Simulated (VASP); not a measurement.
# Cs (I4/mmm) in VASP: single point with PBE

Aim: the single point of Cs with PBE.

Everything below comes from runs of VASP 6.6.1. Logs are shortened: lines on timing, memory, paths and dates and some standing lists are left out, and cuts for length are marked.

**1. The cell of the first run**

Symmetry: I4/mmm, No. 139, tetragonal system. Conventional cell: a = 5.555 Å, b = 5.555 Å, c = 8.276 Å, α = 90.00°, β = 90.00°, γ = 90.00°.

**2. Single point, PBE, non-collinear spin, zero start, spin-orbit coupling**

INCAR reads:

```
SYSTEM = Cs
PREC = Accurate ; ENCUT = 520
EDIFF = 1E-6 ; ISMEAR = -1
SIGMA = 0.05 ; LREAL = .False.
LASPH = .True. ; NELM = 150
ALGO = Normal ; ISIF = 2
LWAVE = .False. ; LCHARG = .False.
MAGMOM = 0 0 0 ; LORBIT = 11
LSORBIT = .True. ; GGA_COMPAT = .False.
LORBMOM = .True. ; GGA = PE
NBANDS = 20
```

KPOINTS reads:

```
regular mesh
0
Gamma
  5 5 5
  0 0 0
```

POSCAR reads:

```
Cs
1.0
   -2.7773057000      2.7773057000      4.1378083400
    2.7773057000     -2.7773057000      4.1378083400
    2.7773057000      2.7773057000     -4.1378083400
Cs
1
Direct
    0.0000000000      0.0000000000      0.0000000000
```

Potentials or basis: VASP PAW PBE potentials, release 64 (Cs_sv).

Launch:

```
$ cat potpaw_PBE.64/Cs_sv/POTCAR > POTCAR
$ mpirun -np 1 vasp_ncl > vasp.out
```

OUTCAR:

```text
SYSTEM = Cs
   PREC = Accurate
   ENCUT = 520
   EDIFF = 1E-6
   ISMEAR = -1
   LREAL = .False.
   LASPH = .True.
   NELM = 150
   ISIF = 2
   LORBIT = 11
   LSORBIT = .True.
   GGA = PE

 ion  position               nearest neighbor table
   1  0.000  0.000  0.000-

  LATTYP: Found a body centered tetragonal cell.
 ALAT       =     5.5546114000
 C/A-ratio  =     1.4898642018

  Lattice vectors:

 A1 = (  -2.7773057000,   2.7773057000,   4.1378083400)
 A2 = (   2.7773057000,  -2.7773057000,   4.1378083400)
 A3 = (   2.7773057000,   2.7773057000,  -4.1378083400)

Analysis of symmetry for initial positions (statically):
=====================================================================
 Subroutine PRICEL returns:
 Original cell was already a primitive cell.

 Routine SETGRP: Setting up the symmetry group for a
 body centered tetragonal supercell.

 Subroutine GETGRP returns: Found 16 space group operations
 (whereof 16 operations were pure point group operations)
 out of a pool of 16 trial point group operations.

The static configuration has the point symmetry D_4h.

Analysis of symmetry for dynamics (positions and initial velocities):
=====================================================================
 Subroutine PRICEL returns:
 Original cell was already a primitive cell.

 Routine SETGRP: Setting up the symmetry group for a
 body centered tetragonal supercell.

 Subroutine GETGRP returns: Found 16 space group operations
 (whereof 16 operations were pure point group operations)
 out of a pool of 16 trial point group operations.

The dynamic configuration has the point symmetry D_4h.

Analysis of structural, dynamic, and magnetic symmetry:
=====================================================================
 Subroutine PRICEL returns:
 Original cell was already a primitive cell.

 Routine SETGRP: Setting up the symmetry group for a
 body centered tetragonal supercell.

 Subroutine GETGRP returns: Found 16 space group operations
 (whereof 16 operations were pure point group operations)
 out of a pool of 16 trial point group operations.

The overall configuration has the point symmetry D_4h.

 Subroutine INISYM returns: Found 16 space group operations
 (whereof 16 operations are pure point group operations),
 and found     1 'primitive' translations

----------------------------------------------------------------------------------------

                                     Primitive cell

  volume of cell :     127.6667

  direct lattice vectors                    reciprocal lattice vectors
    -2.777305700  2.777305700  4.137808340     0.000000000  0.180030596  0.120836916
     2.777305700 -2.777305700  4.137808340     0.180030596  0.000000000  0.120836916
     2.777305700  2.777305700 -4.137808340     0.180030596  0.180030596  0.000000000

  length of vectors
     5.705112774  5.705112774  5.705112774     0.216823836  0.216823836  0.254601710

  position of ions in fractional coordinates (direct lattice)
     0.000000000  0.000000000  0.000000000

  ion indices of the primitive-cell ions
   primitive index   ion index
                 1           1

----------------------------------------------------------------------------------------

 KPOINTS: regular mesh

Automatic generation of k-mesh.
 Grid dimensions read from file:
 generate k-points for:    5    5    5

 Generating k-lattice:

  Cartesian coordinates                     Fractional coordinates (reciprocal lattice)
     0.000000000  0.036006119  0.024167383     0.200000000  0.000000000 -0.000000000
     0.036006119  0.000000000  0.024167383     0.000000000  0.200000000 -0.000000000
     0.036006119  0.036006119  0.000000000     0.000000000  0.000000000  0.200000000

  Length of vectors
     0.043364767  0.043364767  0.050920342

  Shift w.r.t. Gamma in fractional coordinates (k-lattice)
     0.000000000  0.000000000  0.000000000

 Subroutine IBZKPT returns following result:
 ===========================================
[... 39 lines left out ...]
   ENCUT  =  520.0 eV  38.22 Ry    6.18 a.u.  10.61 10.61 10.61*2*pi/ulx,y,z
   NELM   =    150;   NELMIN=  2; NELMDL= -5     # of ELM steps
   EDIFF  = 0.1E-05   stopping-criterion for ELM
   LREAL  =      F    real-space projection
   EDIFFG = 0.1E-04   stopping-criterion for IOM
   NSW    =      0    number of steps for IOM
   IBRION =     -1    ionic relax: 0-MD 1-quasi-New 2-CG
   NFREE  =      0    steps in history (QN), initial steepest desc. (CG)
   ISIF   =      2    stress and relaxation
   ISYM   =      2    0-nonsym 1-usesym 2-fastsym
   POTIM  = 0.5000    time-step for ionic-motion
   TEBEG  =    0.0;   TEEND  =   0.0 temperature during run
   PSTRESS=    0.0 pullay stress
   NELECT =       9.0000    total number of electrons
   NUPDOWN=      -1.0000    fix difference up-down
   EMIN   =  10.00;   EMAX   =-10.00  energy-range for DOS
   EFERMI =   0.00;   METHOD = LEGACY
   ISMEAR =    -1;   SIGMA  =   0.05  broadening in eV -4-tet -1-fermi 0-gaus
   EFERMI_NEDOS =   21; number of points for ismear=-14 and -15
   IALGO  =     38    algorithm
   IMIX   =      4    mixing-type and parameters
     AMIX     =   0.40;   BMIX     =  1.00
     AMIX_MAG =   1.60;   BMIX_MAG =  1.00
  volume/ion in A,a.u.               =     127.67       861.54
  Fermi-wavevector in a.u.,A,eV,Ry     =   0.676285  1.277993  6.222780  0.457361
  Thomas-Fermi vector in A             =   1.753553
   LORBIT       =     11    0 simple, 1 ext, 2 COOP (PROOUT), +10 PAW based schemes
   GGA     = PE    functional components
   LHFCALC =     F    Hartree Fock is set to
   AEXX    =    0.0000 exact exchange contribution
   IVDW    =     0    specifies the selected vdW correction
   LEPSILON=     F    determine dielectric tensor
   LRPA    =     F    only Hartree local field effects (RPA)
  energy-cutoff  :      520.00
  volume of cell :      127.67
 maximum number of plane-waves:      6926
   NGX = 21   NGY = 21   NGZ = 21

 number of electron       9.0000000 magnetization       0.0000000      0.0000000      0.0000000

 number of electron       9.0000000 magnetization      -0.0000000      0.0000000      0.0000000

 number of electron       9.0000000 magnetization       0.0000000     -0.0000000     -0.0000000

 Free energy of the ion-electron system (eV)
  ---------------------------------------------------
  ext. energy  EPLUGINS =         0.00000000
  ---------------------------------------------------
  free energy    TOTEN  =        -1.03290122 eV

  energy without entropy =       -1.02890095  energy(sigma->0) =       -1.03090108

 E-fermi :   0.2543     XC(G=0):  -5.1533

 val. band max:        0.1532816500   @ k =  -0.4000  -0.4000   0.4000
 cond. band min:       0.2803194740   @ k =  -0.4000   0.4000   0.0000
 fundamental gap:      0.1270378240
 Fermi energy:         0.2542554558

 k-point     1 :       0.0000    0.0000    0.0000
  band No.  band energies     occupation
      1     -23.7157      1.00000
      2     -23.7157      1.00000
      3     -11.5491      1.00000
      4     -11.5491      1.00000
      5      -9.9763      1.00000
      6      -9.9763      1.00000
[... 403 lines left out ...]
     19       4.2518      0.00000
     20       4.2538      0.00000

------------------------ aborting loop because EDIFF is reached ----------------------------------------

  FORCE on cell =-STRESS in cart. coord.  units (eV):
  Direction    XX          YY          ZZ          XY          YZ          ZX
  --------------------------------------------------------------------------------------
  -------------------------------------------------------------------------------------
  Total       -0.1276997     -0.1276997     -0.1600625      0.0000000     -0.0000000     -0.0000000
  in kB       -1.6025908     -1.6025908     -2.0087341      0.0000000     -0.0000000     -0.0000000
  external PRESSURE =      -1.7379719 kB  Pullay stress =       0.0000000 kB

 VOLUME and BASIS-vectors are now :
 -----------------------------------------------------------------------------
  energy-cutoff  :      520.00
  volume of cell :      127.67
      direct lattice vectors                 reciprocal lattice vectors
    -2.777305700  2.777305700  4.137808340     0.000000000  0.180030596  0.120836916
     2.777305700 -2.777305700  4.137808340     0.180030596  0.000000000  0.120836916
     2.777305700  2.777305700 -4.137808340     0.180030596  0.180030596  0.000000000

 POSITION                                       TOTAL-FORCE (eV/Angst)
 -----------------------------------------------------------------------------------
      0.00000      0.00000      0.00000         0.000000      0.000000      0.000000
 -----------------------------------------------------------------------------------
    total drift:                                0.000000      0.000000      0.000000

  FREE ENERGIE OF THE ION-ELECTRON SYSTEM (eV)
  ---------------------------------------------------
  free  energy   TOTEN  =        -1.0329012151 eV

  energy  without entropy=       -1.0289009473  energy(sigma->0) =       -1.03090108

 orbital moment (x)

 # of ion     p       d       tot
 ----------------------------------------
  1         0.000  -0.000  -0.000
 ----------------------------------------
            0.000  -0.000  -0.000

 orbital moment (y)

 # of ion     p       d       tot
 ----------------------------------------
  1         0.000   0.000   0.000
 ----------------------------------------
            0.000   0.000   0.000

 orbital moment (z)

 # of ion     p       d       tot
 ----------------------------------------
  1         0.000   0.000   0.000
 ----------------------------------------
            0.000   0.000   0.000

 Spin-Orbit-Coupling matrix elements

 Ion:    1  E_soc:     -0.3262050
 l=   1
     0.0000000    -0.0543630    -0.0543677
    -0.0543630     0.0000000    -0.0543630
    -0.0543677    -0.0543630     0.0000000
 l=   2
     0.0000000    -0.0000007     0.0000000    -0.0000007    -0.0000025
    -0.0000007     0.0000000    -0.0000022    -0.0000002    -0.0000001
     0.0000000    -0.0000022     0.0000000    -0.0000022     0.0000000
    -0.0000007    -0.0000002    -0.0000022     0.0000000    -0.0000001
    -0.0000025    -0.0000001     0.0000000    -0.0000001     0.0000000
 l=   3
     0.0000000     0.0000000     0.0000000     0.0000000     0.0000000     0.0000000     0.0000000
     0.0000000     0.0000000     0.0000000     0.0000000     0.0000000     0.0000000     0.0000000
     0.0000000     0.0000000     0.0000000     0.0000000     0.0000000     0.0000000     0.0000000
     0.0000000     0.0000000     0.0000000     0.0000000     0.0000000     0.0000000     0.0000000
     0.0000000     0.0000000     0.0000000     0.0000000     0.0000000     0.0000000     0.0000000
     0.0000000     0.0000000     0.0000000     0.0000000     0.0000000     0.0000000     0.0000000
     0.0000000     0.0000000     0.0000000     0.0000000     0.0000000     0.0000000     0.0000000

 total charge

# of ion       s       p       d       tot
------------------------------------------
    1        1.854   4.682   0.007   6.543

 magnetization (x)

# of ion       s       p       d       tot
------------------------------------------
    1        0.000  -0.000   0.000  -0.000

 magnetization (y)

# of ion       s       p       d       tot
------------------------------------------
    1        0.000   0.000  -0.000   0.000

 magnetization (z)

# of ion       s       p       d       tot
------------------------------------------
    1       -0.000  -0.000  -0.000  -0.000
```

Wall time 2.3 min (1 thread of AMD EPYC 7R43 (Zen 3), shared host); peak memory 0.49 GiB.

What came out:

| Property | Result |
| --- | --- |
| Free energy | -1.0329 eV |
| Pressure | -0.2 GPa |
| Net moment | 0.00 μB per cell |
| Valence electrons inside the program's atomic spheres | Cs 6.54 |

Moments on the atoms (μB; x, y, z):
```
Cs  0.00 0.00 0.00
```
